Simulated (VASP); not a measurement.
Set up this calculation in VASP 6.6.1, as the native input.

- Task: single point
- Functional: LDA
- Potentials or basis: VASP PAW LDA potentials, release 64 (Si)
- Cutoff: 520 eV
- k mesh: 26 × 26 × 6
- Occupations: gaussian, width 0.15 eV
- Spin: no spin polarisation
- Dipole correction: no
- Further INCAR settings: ALGO = Normal; EDIFF = 1e-06; NBANDS = 16

The structure of Si lies in POSCAR:

```
Si
1.0
   -2.6084914272      0.0000000000      0.0000000000
   -1.3042457136     -2.2590198415      0.0000000000
   -0.6522532814     -0.3765786076      9.8830448238
Si
4
Direct
   -0.1458625000     -0.1458625000      0.8750000000
   -0.0208375000     -0.0208375000      0.1250000000
   -0.0625125000     -0.0625125000      0.3750000000
   -0.1041875000     -0.1041875000      0.6250000000
```

One way to write it, as run:

INCAR

```
SYSTEM = Si
ALGO = Normal ; EDIFF = 1E-6
ENCUT = 520 ; ISIF = 2
ISMEAR = 0 ; LASPH = .True.
LCHARG = .True. ; LELF = .True.
LREAL = .False. ; LVHAR = .True.
LWAVE = .False. ; NBANDS = 16
NELM = 60 ; PREC = Accurate
SIGMA = 0.15
```

KPOINTS

```
k-points
0
Gamma
  26 26 6
  0 0 0
```

Potentials or basis: VASP PAW LDA potentials, release 64 (Si).

Run with:

```bash
$ cat potpaw_LDA.64/Si/POTCAR > POTCAR
$ mpirun -np 1 vasp_std > vasp.out
```

Results of the run:

```json
{
  "Pressure": "-0.3 GPa",
  "Largest force": "0.311 eV/Å",
  "Band gap on the k mesh": "zero (band 8 reaches 17.38 eV, above the bottom of band 9 at 7.01 eV)"
}
```

Wall time 11 min on 1 thread of AMD EPYC 9R45 (Zen 5), with other jobs on the host, peak memory 0.68 GiB.
